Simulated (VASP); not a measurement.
# Na3In (Fm-3m) in VASP: a series of runs

Runs on Na3In. Level: r2SCAN. Tasks: single point.

Everything below comes from runs of VASP 6.6.1. Logs are shortened: lines on timing, memory, paths and dates and some standing lists are left out, and cuts for length are marked.

### 1 The cell of the first run

Symmetry: Fm-3m, No. 225, cubic system. Conventional cell: a = 7.568 Å, b = 7.568 Å, c = 7.568 Å, α = 90.00°, β = 90.00°, γ = 90.00°. Within 4.3 Å of Na (site symmetry -43m) lie 10 Na at 3.28 to 3.78 Å and 4 In at 3.28 Å. Na (site symmetry m-3m) has 8 Na at 3.28 Å and 6 In at 3.78 Å within 4.3 Å. In (site symmetry m-3m) has 14 Na at 3.28 to 3.78 Å within 4.3 Å.

### 2 Single point, r2SCAN

The input, POSCAR:

```
Na3In
1.0
    0.0000000000      3.7838169523      3.7838169523
    3.7838169523      0.0000000000      3.7838169523
    3.7838169523      3.7838169523      0.0000000000
Na In
3 1
Direct
    0.2500000000      0.2500000000      0.2500000000
    0.7500000000      0.7500000000      0.7500000000
    0.5000000000      0.5000000000      0.5000000000
    0.0000000000      0.0000000000      0.0000000000
```

The input, INCAR.step1:

```
  ALGO = Normal
  EDIFF = 1E-5
  ENCUT = 550
  GGA = PE
  GGA_COMPAT = False
  ISMEAR = -1
  LASPH = True
  LCHARG = False
  LREAL = False
  LWAVE = True
  NBANDS = 25
  NELM = 120
  PREC = Accurate
  SIGMA = 0.1
```

The input, INCAR.step2:

```
  ALGO = Normal
  EDIFF = 1E-6
  ENCUT = 550
  GGA_COMPAT = False
  ISIF = 2
  ISMEAR = -1
  ISTART = 1
  LASPH = True
  LCHARG = True
  LELF = True
  LMIXTAU = True
  LREAL = False
  LVHAR = True
  LWAVE = False
  METAGGA = R2SCAN
  NBANDS = 25
  NELM = 120
  PREC = Accurate
  SIGMA = 0.1
```

The input, KPOINTS:

```
k-points
0
Gamma
  5 5 5
```

Potentials or basis: VASP PAW PBE potentials, release 64 (Na_pv, In_d).

Run with:

```sh
> cat potpaw_PBE.64/Na_pv/POTCAR potpaw_PBE.64/In_d/POTCAR > POTCAR
> cp INCAR.step1 INCAR
> mpirun -np 1 vasp_std > vasp.out
> cp INCAR.step2 INCAR
> mpirun -np 1 vasp_std > vasp.out
```

OUTCAR:

```text
EDIFF = 1E-6
   ENCUT = 550
   ISIF = 2
   ISMEAR = -1
   ISTART = 1
   LASPH = True
   LREAL = False
   METAGGA = R2SCAN
   NELM = 120
   PREC = Accurate

 ion  position               nearest neighbor table
   1  0.250  0.250  0.250-   4 3.28   4 3.28   4 3.28   4 3.28
   2  0.750  0.750  0.750-   4 3.28   4 3.28   4 3.28   4 3.28
   3  0.500  0.500  0.500-
   4  0.000  0.000  0.000-   2 3.28   2 3.28   2 3.28   1 3.28   1 3.28   1 3.28   2 3.28   1 3.28

  LATTYP: Found a face centered cubic cell.
 ALAT       =     7.5676339046

  Lattice vectors:

 A1 = (   0.0000000000,   3.7838169523,   3.7838169523)
 A2 = (   3.7838169523,   0.0000000000,   3.7838169523)
 A3 = (   3.7838169523,   3.7838169523,   0.0000000000)

Analysis of symmetry for initial positions (statically):
=====================================================================
 Subroutine PRICEL returns:
 Original cell was already a primitive cell.

 Routine SETGRP: Setting up the symmetry group for a
 face centered cubic supercell.

 Subroutine GETGRP returns: Found 48 space group operations
 (whereof 48 operations were pure point group operations)
 out of a pool of 48 trial point group operations.

The static configuration has the point symmetry O_h .

Analysis of symmetry for dynamics (positions and initial velocities):
=====================================================================
 Subroutine PRICEL returns:
 Original cell was already a primitive cell.

 Routine SETGRP: Setting up the symmetry group for a
 face centered cubic supercell.

 Subroutine GETGRP returns: Found 48 space group operations
 (whereof 48 operations were pure point group operations)
 out of a pool of 48 trial point group operations.

The dynamic configuration has the point symmetry O_h .

 Subroutine INISYM returns: Found 48 space group operations
 (whereof 48 operations are pure point group operations),
 and found     1 'primitive' translations

----------------------------------------------------------------------------------------

                                     Primitive cell

  volume of cell :     108.3479

  direct lattice vectors                    reciprocal lattice vectors
     0.000000000  3.783816952  3.783816952    -0.132141699  0.132141699  0.132141699
     3.783816952  0.000000000  3.783816952     0.132141699 -0.132141699  0.132141699
     3.783816952  3.783816952  0.000000000     0.132141699  0.132141699 -0.132141699

  length of vectors
     5.351125251  5.351125251  5.351125251     0.228876136  0.228876136  0.228876136

  position of ions in fractional coordinates (direct lattice)
     0.250000000  0.250000000  0.250000000
     0.750000000  0.750000000  0.750000000
     0.500000000  0.500000000  0.500000000
     0.000000000  0.000000000  0.000000000

  ion indices of the primitive-cell ions
   primitive index   ion index
                 1           1
                 2           2
                 3           3
                 4           4

----------------------------------------------------------------------------------------

 KPOINTS: k-points

Automatic generation of k-mesh.
 Grid dimensions read from file:
 generate k-points for:    5    5    5

 Generating k-lattice:

  Cartesian coordinates                     Fractional coordinates (reciprocal lattice)
    -0.026428340  0.026428340  0.026428340     0.200000000  0.000000000  0.000000000
     0.026428340 -0.026428340  0.026428340     0.000000000  0.200000000  0.000000000
     0.026428340  0.026428340 -0.026428340     0.000000000  0.000000000  0.200000000

  Length of vectors
     0.045775227  0.045775227  0.045775227

  Shift w.r.t. Gamma in fractional coordinates (k-lattice)
     0.000000000  0.000000000  0.000000000

 Subroutine IBZKPT returns following result:
 ===========================================

 Found     10 irreducible k-points:

 Following reciprocal coordinates:
            Coordinates               Weight
  0.000000  0.000000  0.000000      1.000000
  0.200000  0.000000  0.000000      8.000000
  0.400000  0.000000  0.000000      8.000000
  0.200000  0.200000  0.000000      6.000000
  0.400000  0.200000  0.000000     24.000000
 -0.400000  0.200000  0.000000     24.000000
 -0.200000  0.200000  0.000000     12.000000
  0.400000  0.400000  0.000000      6.000000
 -0.400000  0.400000  0.000000     12.000000
 -0.400000  0.400000  0.200000     24.000000
   k-points           NKPTS =     10   k-points in BZ     NKDIM =     10   number of bands    NBANDS=     25
   number of dos      NEDOS =    301   number of ions     NIONS =      4
   total plane-waves  NPLWV =  74088
   dimension x,y,z NGX =    42 NGY =   42 NGZ =   42
   dimension x,y,z NGXF=    84 NGYF=   84 NGZF=   84
   ions per type =               3   1
   NGX,Y,Z   is equivalent  to a cutoff of  13.05, 13.05, 13.05 a.u.
   NGXF,Y,Z  is equivalent  to a cutoff of  26.10, 26.10, 26.10 a.u.
 SYSTEM =  unknown system
   PREC   = accura    normal or accurate (medium, high low for compatibility)
   ISTART =      1    job   : 0-new  1-cont  2-samecut
   ICHARG =      0    charge: 1-file 2-atom 10-const
   ISPIN  =      1    spin polarized calculation?
   LNONCOLLINEAR =      F non collinear calculations
   LSORBIT =      F    spin-orbit coupling
   LASPH  =      T    aspherical Exc in radial PAW
   ENCUT  =  550.0 eV  40.42 Ry    6.36 a.u.  10.23 10.23 10.23*2*pi/ulx,y,z
   NELM   =    120;   NELMIN=  2; NELMDL=  0     # of ELM steps
   EDIFF  = 0.1E-05   stopping-criterion for ELM
   LREAL  =      F    real-space projection
   EDIFFG = 0.1E-04   stopping-criterion for IOM
   NSW    =      0    number of steps for IOM
   IBRION =     -1    ionic relax: 0-MD 1-quasi-New 2-CG
   NFREE  =      0    steps in history (QN), initial steepest desc. (CG)
   ISIF   =      2    stress and relaxation
   ISYM   =      2    0-nonsym 1-usesym 2-fastsym
   POTIM  = 0.5000    time-step for ionic-motion
   TEBEG  =    0.0;   TEEND  =   0.0 temperature during run
   PSTRESS=    0.0 pullay stress
   NELECT =      34.0000    total number of electrons
   NUPDOWN=      -1.0000    fix difference up-down
   EMIN   =  10.00;   EMAX   =-10.00  energy-range for DOS
   EFERMI =   0.00;   METHOD = LEGACY
   ISMEAR =    -1;   SIGMA  =   0.10  broadening in eV -4-tet -1-fermi 0-gaus
   EFERMI_NEDOS =   21; number of points for ismear=-14 and -15
   IALGO  =     38    algorithm
   IMIX   =      4    mixing-type and parameters
     AMIX     =   0.40;   BMIX     =  1.00
     AMIX_MAG =   1.60;   BMIX_MAG =  1.00
  volume/ion in A,a.u.               =      27.09       182.79
  Fermi-wavevector in a.u.,A,eV,Ry     =   1.112485  2.102293 16.838896  1.237624
  Thomas-Fermi vector in A             =   2.249060
   LORBIT       =      0    0 simple, 1 ext, 2 COOP (PROOUT), +10 PAW based schemes
   METAGGA = R2SCAN    functional components
   LHFCALC =     F    Hartree Fock is set to
   AEXX    =    0.0000 exact exchange contribution
   IVDW    =     0    specifies the selected vdW correction
   LEPSILON=     F    determine dielectric tensor
   LRPA    =     F    only Hartree local field effects (RPA)
 non-spin polarized calculation
  energy-cutoff  :      550.00
  volume of cell :      108.35
 maximum number of plane-waves:      3188
 NGX is ok and might be reduce to    42
   NGX = 21   NGY = 21   NGZ = 21

 number of electron      33.9999969 magnetization

 Free energy of the ion-electron system (eV)
  ---------------------------------------------------
  ext. energy  EPLUGINS =         0.00000000
  ---------------------------------------------------
  free energy    TOTEN  =       -33.63513022 eV

  energy without entropy =      -33.56509452  energy(sigma->0) =      -33.60011237

 E-fermi :   2.3781     XC(G=0):  -8.6079

 val. band max:        2.3554982689   @ k =   0.4000   0.2000   0.0000
 cond. band min:       2.6713626980   @ k =   0.4000   0.2000   0.0000
 fundamental gap:      0.3158644290
 Fermi energy:         2.3781475194

 k-point     1 :       0.0000    0.0000    0.0000
  band No.  band energies     occupation
      1     -23.4475      2.00000
      2     -23.4475      2.00000
      3     -23.4475      2.00000
      4     -22.9562      2.00000
      5     -22.9562      2.00000
      6     -22.9562      2.00000
[... 17 lines left out ...]
     24       8.0535      0.00000
     25       8.5559      0.00000

 k-point     2 :       0.2000    0.0000    0.0000
  band No.  band energies     occupation
      1     -23.4478      2.00000
      2     -23.4478      2.00000
      3     -23.4477      2.00000
      4     -22.9546      2.00000
      5     -22.9546      2.00000
      6     -22.9542      2.00000
[... 17 lines left out ...]
     24       7.4172      0.00000
     25       8.1206      0.00000

 k-point     3 :       0.4000    0.0000    0.0000
  band No.  band energies     occupation
      1     -23.4481      2.00000
      2     -23.4481      2.00000
      3     -23.4481      2.00000
      4     -22.9506      2.00000
      5     -22.9506      2.00000
      6     -22.9506      2.00000
[... 17 lines left out ...]
     24       8.9049      0.00000
     25      10.0244      0.00000

 k-point     4 :       0.2000    0.2000    0.0000
  band No.  band energies     occupation
      1     -23.4481      2.00000
      2     -23.4481      2.00000
      3     -23.4474      2.00000
      4     -22.9561      2.00000
      5     -22.9561      2.00000
      6     -22.9499      2.00000
[... 17 lines left out ...]
     24       8.4763      0.00000
     25       9.1436      0.00000

 k-point     5 :       0.4000    0.2000    0.0000
  band No.  band energies     occupation
      1     -23.4485      2.00000
      2     -23.4484      2.00000
      3     -23.4475      2.00000
      4     -22.9548      2.00000
      5     -22.9544      2.00000
      6     -22.9532      2.00000
[... 17 lines left out ...]
     24       9.6847      0.00000
     25      10.1607      0.00000

 k-point     6 :      -0.4000    0.2000    0.0000
  band No.  band energies     occupation
      1     -23.4484      2.00000
      2     -23.4484      2.00000
      3     -23.4480      2.00000
      4     -22.9563      2.00000
      5     -22.9522      2.00000
      6     -22.9505      2.00000
[... 17 lines left out ...]
     24       8.7908      0.00000
     25       9.5780      0.00000

 k-point     7 :      -0.2000    0.2000    0.0000
  band No.  band energies     occupation
      1     -23.4481      2.00000
      2     -23.4480      2.00000
      3     -23.4479      2.00000
      4     -22.9565      2.00000
      5     -22.9505      2.00000
      6     -22.9496      2.00000
[... 17 lines left out ...]
     24       9.3725      0.00000
     25       9.8703      0.00000

 k-point     8 :       0.4000    0.4000    0.0000
  band No.  band energies     occupation
      1     -23.4489      2.00000
      2     -23.4489      2.00000
      3     -23.4471      2.00000
      4     -22.9590      2.00000
      5     -22.9558      2.00000
      6     -22.9558      2.00000
[... 17 lines left out ...]
     24      10.0259      0.00000
     25      11.5119      0.00000

 k-point     9 :      -0.4000    0.4000    0.0000
  band No.  band energies     occupation
      1     -23.4489      2.00000
      2     -23.4489      2.00000
      3     -23.4474      2.00000
      4     -22.9601      2.00000
      5     -22.9549      2.00000
      6     -22.9542      2.00000
[... 17 lines left out ...]
     24       9.9403      0.00000
     25      11.4272      0.00000

 k-point    10 :      -0.4000    0.4000    0.2000
  band No.  band energies     occupation
      1     -23.4489      2.00000
      2     -23.4483      2.00000
      3     -23.4477      2.00000
      4     -22.9582      2.00000
      5     -22.9565      2.00000
      6     -22.9502      2.00000
[... 17 lines left out ...]
     24       9.5513      0.00000
     25      11.0371      0.00000

------------------------ aborting loop because EDIFF is reached ----------------------------------------

  FORCE on cell =-STRESS in cart. coord.  units (eV):
  Direction    XX          YY          ZZ          XY          YZ          ZX
  --------------------------------------------------------------------------------------
  -------------------------------------------------------------------------------------
  Total        0.9795401      0.9795401      0.9795401     -0.0000000     -0.0000000      0.0000000
  in kB       14.4847979     14.4847979     14.4847979     -0.0000000     -0.0000000      0.0000000
  external PRESSURE =      14.4847979 kB  Pullay stress =       0.0000000 kB

 VOLUME and BASIS-vectors are now :
 -----------------------------------------------------------------------------
  energy-cutoff  :      550.00
  volume of cell :      108.35
      direct lattice vectors                 reciprocal lattice vectors
     0.000000000  3.783816952  3.783816952    -0.132141699  0.132141699  0.132141699
     3.783816952  0.000000000  3.783816952     0.132141699 -0.132141699  0.132141699
     3.783816952  3.783816952  0.000000000     0.132141699  0.132141699 -0.132141699

 POSITION                                       TOTAL-FORCE (eV/Angst)
 -----------------------------------------------------------------------------------
      1.89191      1.89191      1.89191        -0.000000     -0.000000      0.000000
      5.67573      5.67573      5.67573         0.000000      0.000000     -0.000000
      3.78382      3.78382      3.78382        -0.000000     -0.000000      0.000000
      0.00000      0.00000      0.00000        -0.000000     -0.000000      0.000000
 -----------------------------------------------------------------------------------
    total drift:                               -0.000000     -0.000000      0.000000

  FREE ENERGIE OF THE ION-ELECTRON SYSTEM (eV)
  ---------------------------------------------------
  free  energy   TOTEN  =       -33.6351302185 eV

  energy  without entropy=      -33.5650945183  energy(sigma->0) =      -33.60011237
```

It took 2.6 min on 1 thread of Intel Xeon (Emerald Rapids), shared host; peak memory 0.29 GiB.

What came out:

* Free energy: -33.6351 eV
* Pressure: 1.4 GPa
* Band gap on the k mesh: zero (bands 17 and 18 overlap by 1.73 eV)

Caveat: the PAW data sets were made with another functional, which shifts forces and pressure a little; spin-orbit coupling is left out, which moves the levels of the heavy elements.

(Continued in part 2 of 2.)

The gap in the log of VASP goes by the Fermi energy; the results here count the filled bands.